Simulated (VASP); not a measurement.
# SrWO4 (I4_1/a) in VASP: elastic constants with LDA

Aim: the elastic constants of SrWO4 with LDA.

Everything below comes from runs of VASP 6.6.1. Logs are shortened: lines on timing, memory, paths and dates and some standing lists are left out, and cuts for length are marked.

## (1) The cell of the first run

The structure is tetragonal, space group I4_1/a (No. 88). The conventional cell has a = 5.369 Å, b = 5.369 Å, c = 11.574 Å, α = 90.00°, β = 90.00°, γ = 90.00°. Sr (site symmetry -4) has 8 O at 2.52 to 2.55 Å within 3.3 Å. Within 2.4 Å of W (site symmetry -4) lie 4 O at 1.78 Å. O (site symmetry 1) has 1 W at 1.78 Å within 2.4 Å.

## (2) Elastic constants, LDA

File INCAR:

```
ALGO = Normal
EDIFF = 1E-8
ENCUT = 600
IBRION = 6
ISIF = 3
ISMEAR = 0
LASPH = True
LCHARG = True
LREAL = False
LWAVE = False
NBANDS = 60
NELM = 100
NFREE = 2
NSW = 1
POTIM = 0.015
PREC = Accurate
SIGMA = 0.02
```

File KPOINTS:

```
k-points
0
Gamma
  1 1 1
```

File POSCAR:

```
SrWO4
1.0
   -2.6844839279      2.6844839279      5.7867877368
    2.6844839279     -2.6844839279      5.7867877368
    2.6844839279      2.6844839279     -5.7867877368
Sr W O
2 2 8
Direct
    0.7500000000      0.2500000000      0.5000000000
    0.0000000000      0.0000000000      0.0000000000
    0.2500000000      0.7500000000      0.5000000000
    0.5000000000      0.5000000000      0.0000000000
    0.4371288532      0.8221437839      0.0953842289
    0.5721437839      0.9767595550      0.8850149307
    0.0917446243      0.6871288532      0.1149850693
    0.7267595550      0.3417446243      0.9046157711
    0.0232404450      0.9082553757      0.5953842289
    0.6582553757      0.5628711468      0.3850149307
    0.1778562161      0.2732404450      0.6149850693
    0.3128711468      0.4278562161      0.4046157711
```

Potentials or basis: VASP PAW LDA potentials, release 64 (Sr_sv, W_sv, O).

Started as:

```console
$ cat potpaw_LDA.64/Sr_sv/POTCAR potpaw_LDA.64/W_sv/POTCAR potpaw_LDA.64/O/POTCAR > POTCAR
$ mpirun -np 1 vasp_std > vasp.out
```

OUTCAR:

```text
EDIFF = 1E-8
   ENCUT = 600
   IBRION = 6
   ISIF = 3
   ISMEAR = 0
   LASPH = True
   LREAL = False
   NELM = 100
   NFREE = 2
   NSW = 1
   POTIM = 0.015
   PREC = Accurate

 ion  position               nearest neighbor table
   1  0.750  0.250  0.500-   5 2.52  10 2.52  11 2.52   8 2.52   7 2.55   9 2.55  12 2.55   6 2.55
                             3 3.80   3 3.80   3 3.80   3 3.80   4 3.95   4 3.95   2 3.95   2 3.95
   2  0.000  0.000  0.000-   6 2.52   7 2.52  12 2.52   9 2.52   8 2.55  11 2.55   5 2.55  10 2.55
                             4 3.80   4 3.80   4 3.80   4 3.80   1 3.95   1 3.95   3 3.95   3 3.95
   3  0.250  0.750  0.500-   6 1.78   9 1.78  12 1.78   7 1.78   1 3.80   1 3.80   1 3.80   1 3.80
                             2 3.95   2 3.95   2 3.95   2 3.95
   4  0.500  0.500  0.000-   5 1.78   8 1.78  11 1.78  10 1.78   2 3.80   2 3.80   2 3.80   2 3.80
                             1 3.95   1 3.95   1 3.95   1 3.95
   5  0.437  0.822  0.095-   4 1.78   1 2.52   2 2.55
   6  0.572  0.977  0.885-   3 1.78   2 2.52   1 2.55
   7  0.092  0.687  0.115-   3 1.78   2 2.52   1 2.55
   8  0.727  0.342  0.905-   4 1.78   1 2.52   2 2.55
   9  0.023  0.908  0.595-   3 1.78   2 2.52   1 2.55
  10  0.658  0.563  0.385-   4 1.78   1 2.52   2 2.55
  11  0.178  0.273  0.615-   4 1.78   1 2.52   2 2.55
  12  0.313  0.428  0.405-   3 1.78   2 2.52   1 2.55

  LATTYP: Found a body centered tetragonal cell.
 ALAT       =     5.3689678558
 C/A-ratio  =     2.1556425340

  Lattice vectors:

 A1 = (  -2.6844839279,   2.6844839279,   5.7867877368)
 A2 = (   2.6844839279,  -2.6844839279,   5.7867877368)
 A3 = (   2.6844839279,   2.6844839279,  -5.7867877368)

Analysis of symmetry for initial positions (statically):
=====================================================================
 Subroutine PRICEL returns:
 Original cell was already a primitive cell.

 Routine SETGRP: Setting up the symmetry group for a
 body centered tetragonal supercell.

 Subroutine GETGRP returns: Found  8 space group operations
 (whereof  4 operations were pure point group operations)
 out of a pool of 16 trial point group operations.

The static configuration has the point symmetry S_4 .
 The point group associated with its full space group is C_4h.

Analysis of symmetry for dynamics (positions and initial velocities):
=====================================================================
 Subroutine PRICEL returns:
 Original cell was already a primitive cell.

 Routine SETGRP: Setting up the symmetry group for a
 body centered tetragonal supercell.

 Subroutine GETGRP returns: Found  8 space group operations
 (whereof  4 operations were pure point group operations)
 out of a pool of 16 trial point group operations.

The dynamic configuration has the point symmetry S_4 .
 The point group associated with its full space group is C_4h.

 Subroutine INISYM returns: Found  8 space group operations
 (whereof  4 operations are pure point group operations),
 and found     1 'primitive' translations

----------------------------------------------------------------------------------------

                                     Primitive cell

  volume of cell :     166.8089

  direct lattice vectors                    reciprocal lattice vectors
    -2.684483928  2.684483928  5.786787737     0.000000000  0.186255539  0.086403722
     2.684483928 -2.684483928  5.786787737     0.186255539  0.000000000  0.086403722
     2.684483928  2.684483928 -5.786787737     0.186255539  0.186255539  0.000000000

  length of vectors
     6.920969602  6.920969602  6.920969602     0.205321039  0.205321039  0.263405109

  position of ions in fractional coordinates (direct lattice)
     0.750000000  0.250000000  0.500000000
[... 102 lines left out ...]
   IVDW    =     0    specifies the selected vdW correction
   LEPSILON=     F    determine dielectric tensor
   LRPA    =     F    only Hartree local field effects (RPA)
 finite differences with symmetry
 non-spin polarized calculation
 Gauss-broadening in eV      SIGMA  =   0.02
  energy-cutoff  :      600.00
  volume of cell :      166.81
 maximum number of plane-waves:      5615
 NGX is ok and might be reduce to    54
   NGX = 27   NGY = 27   NGZ = 27

--------------------------------------- Ionic step        1  -------------------------------------------

 number of electron      96.0000002 magnetization

 Free energy of the ion-electron system (eV)
  ---------------------------------------------------
  ext. energy  EPLUGINS =         0.00000000
  ---------------------------------------------------
  free energy    TOTEN  =      -109.21228860 eV

  energy without entropy =     -109.21228860  energy(sigma->0) =     -109.21228860

------------------------ aborting loop because EDIFF is reached ----------------------------------------

  FORCE on cell =-STRESS in cart. coord.  units (eV):
  Direction    XX          YY          ZZ          XY          YZ          ZX
  --------------------------------------------------------------------------------------
  -------------------------------------------------------------------------------------
  Total        2.7793885      2.7793885      2.2119106     -0.0000000      0.0000000      0.0000000
  in kB       26.6956612     26.6956612     21.2451107     -0.0000001      0.0000000      0.0000000
  external PRESSURE =      24.8788110 kB  Pullay stress =       0.0000000 kB
[... 119 lines left out ...]
  FREE ENERGIE OF THE ION-ELECTRON SYSTEM (eV)
  ---------------------------------------------------
  free  energy   TOTEN  =      -109.1361369495 eV

  energy  without entropy=     -109.1361369495  energy(sigma->0) =     -109.13613695

[... ionic steps 4 to 24 ...]

--------------------------------------- Ionic step       25  -------------------------------------------

 number of electron      96.0000002 magnetization

------------------------ aborting loop because EDIFF is reached ----------------------------------------
[... 87 lines left out ...]
--------------------------------------- Ionic step       27  -------------------------------------------

 number of electron      96.0000002 magnetization

 Free energy of the ion-electron system (eV)
  ---------------------------------------------------
  ext. energy  EPLUGINS =         0.00000000
  ---------------------------------------------------
  free energy    TOTEN  =      -109.20647282 eV

  energy without entropy =     -109.20647282  energy(sigma->0) =     -109.20647282

 E-fermi :   1.7664     XC(G=0): -10.8902

 val. band max:        1.4556259537   @ k =   0.0000   0.0000   0.0000
 cond. band min:       5.7471438881   @ k =   0.0000   0.0000   0.0000
 fundamental gap:      4.2915179343
 Fermi energy:         1.7664174579

 k-point     1 :       0.0000    0.0000    0.0000
  band No.  band energies     occupation
      1     -71.4762      2.00000
      2     -71.4556      2.00000
      3     -36.2006      2.00000
      4     -36.1995      2.00000
      5     -36.1950      2.00000
      6     -36.1881      2.00000
[... 91 lines left out ...]
  FREE ENERGIE OF THE ION-ELECTRON SYSTEM (eV)
  ---------------------------------------------------
  free  energy   TOTEN  =      -109.2064728183 eV

  energy  without entropy=     -109.2064728183  energy(sigma->0) =     -109.20647282

 INTERNAL STRAIN TENSORS FROM STRAINED CELLS
 ============================================

 INTERNAL STRAIN TENSOR FOR ION    1 for displacements in x,y,z  (eV/Angst):
          X           Y           Z          XY          YZ          ZX
  --------------------------------------------------------------------------------
  x    -0.00000    -0.00000    -0.00000    -0.00000    -1.27081    -1.01198
  y     0.00000     0.00000     0.00000     0.00000     1.01685    -1.26764
  z    -2.59941     2.59848     0.00000     5.34147    -0.00083     0.00018

 INTERNAL STRAIN TENSORS FROM DISPLACED ATOMS
 ============================================

 INTERNAL STRAIN TENSOR FOR ION    1 for displacements in x,y,z  (eV/Angst):
          X           Y           Z          XY          YZ          ZX
  --------------------------------------------------------------------------------
  x     0.00000     0.00000     0.00000     0.00000    -1.26442    -1.00017
  y     0.00000     0.00000     0.00000     0.00000     1.00017    -1.26442
  z    -2.60072     2.60072     0.00000     5.33982     0.00000     0.00000
[... 8 lines left out ...]
 INTERNAL STRAIN TENSOR FOR ION   12 for displacements in x,y,z  (eV/Angst):
          X           Y           Z          XY          YZ          ZX
  --------------------------------------------------------------------------------
  x    29.53797    11.70701    14.54753   -12.59998   -10.49578    15.35453
  y   -14.70279    -9.62026   -11.10424     7.24484     5.05778   -11.33588
  z    21.61604     7.68273    12.97413   -12.65697    -6.89447    10.97452

 Eigenvectors and eigenvalues of the dynamical matrix
   1 f  =   28.513524 THz   179.155758 2PiTHz  951.108797 cm-1   117.922409 meV
   2 f  =   28.430763 THz   178.635754 2PiTHz  948.348184 cm-1   117.580136 meV
   3 f  =   26.065098 THz   163.771838 2PiTHz  869.438069 cm-1   107.796533 meV
   4 f  =   25.318685 THz   159.081992 2PiTHz  844.540440 cm-1   104.709622 meV
   5 f  =   25.318685 THz   159.081992 2PiTHz  844.540440 cm-1   104.709622 meV
   6 f  =   24.875695 THz   156.298602 2PiTHz  829.763873 cm-1   102.877562 meV
[... 25 lines left out ...]
  32 f  =    2.827578 THz    17.766198 2PiTHz   94.317855 cm-1    11.693918 meV
  33 f  =    2.280078 THz    14.326150 2PiTHz   76.055203 cm-1     9.429639 meV
  34 f/i=    0.002079 THz     0.013061 2PiTHz    0.069338 cm-1     0.008597 meV
  35 f/i=    0.002337 THz     0.014687 2PiTHz    0.077969 cm-1     0.009667 meV
  36 f/i=    0.002337 THz     0.014687 2PiTHz    0.077969 cm-1     0.009667 meV

 ELASTIC MODULI CONTR FROM IONIC RELAXATION (kBar)
 Direction    XX          YY          ZZ          XY          YZ          ZX
 --------------------------------------------------------------------------------
 XX       -1494.7002   -826.5444   -969.6823    469.2509      0.0000     -0.0000
 YY        -826.5444  -1494.7002   -969.6823   -469.2508      0.0000     -0.0000
 ZZ        -969.6823   -969.6823  -1005.7769     -0.0001      0.0000     -0.0000
 XY         469.2509   -469.2508     -0.0001   -827.6085     -0.0000      0.0000
 YZ           0.0000      0.0000      0.0000     -0.0000   -862.7261      0.0000
 ZX          -0.0000      0.0000     -0.0000      0.0000      0.0000   -862.7259
 --------------------------------------------------------------------------------

 TOTAL ELASTIC MODULI (kBar)
 Direction    XX          YY          ZZ          XY          YZ          ZX
 --------------------------------------------------------------------------------
 XX        1364.5981    855.1189    495.2039    269.9547      0.0000     -0.0000
 YY         855.1189   1364.5981    495.2039   -269.9547      0.0000     -0.0000
 ZZ         495.2039    495.2039   1246.1564     -0.0001      0.0000     -0.0000
 XY         269.9547   -269.9547     -0.0001    566.7844     -0.0000      0.0000
 YZ           0.0000      0.0000      0.0000     -0.0000    329.1766      0.0001
 ZX          -0.0000      0.0000     -0.0000      0.0000      0.0001    329.1768
 --------------------------------------------------------------------------------
```

It took 6.3 min on 1 thread of Intel Xeon 6975P-C (Granite Rapids), shared host; peak memory 0.35 GiB.

What came out:

- Voigt bulk modulus: 88 GPa
- Highest phonon frequency at Γ, LO-TO splitting left out: 951 cm⁻¹

Phonon frequencies in cm⁻¹ (negative: imaginary):
| q point | frequencies |
| --- | --- |
| (0.000, 0.000, 0.000) | 0 0 0 76 94 94 124 124 137 137 150 163 163 173 196 203 236 236 237 302 313 313 346 369 369 381 383 430 828 828 830 845 845 869 948 951 |

Elastic tensor in Voigt notation (GPa, in the Cartesian axes of the cell as first typed):
```
139  88  52   0   0  27
 88 139  52   0   0 -27
 52  52 127   0   0   0
  0   0   0  33   0   0
  0   0   0   0  33   0
 27 -27   0   0   0  57
```

Clamped-ion elastic tensor (GPa):
```
289 171 149   0   0 -20
171 289 149   0   0  20
149 149 227   0   0   0
  0   0   0 119   0   0
  0   0   0   0 119   0
-20  20   0   0   0 139
```

Pressure term: the pressures along x, y and z are 2.7, 2.7 and 2.1 GPa, from the first "in kB" line of OUTCAR. With IBRION = 6, VASP's tables follow a convention in which the nine constants of the upper-left block (C11, C12, …, C33) lack the cell's pressure, while stability, moduli and sound speeds follow from the slopes of stress against strain, which include it. So each of those nine had the mean of the pressures along its two axes added, and the others, such as C44, are unchanged. For a stress that isn't hydrostatic this is approximate, and the constants may still be off by about 0.55 GPa. That makes C11 139 GPa in place of 136, and the Voigt bulk modulus 88 GPa in place of 85. The table in the OUTCAR excerpt is as VASP printed it.

Caveat: the k points lie up to 1.29 Å⁻¹ apart, too coarse for converged energies, forces and pressures; the cell is under stress, which shifts elastic constants; spin-orbit coupling is left out, which moves the levels of the heavy elements.
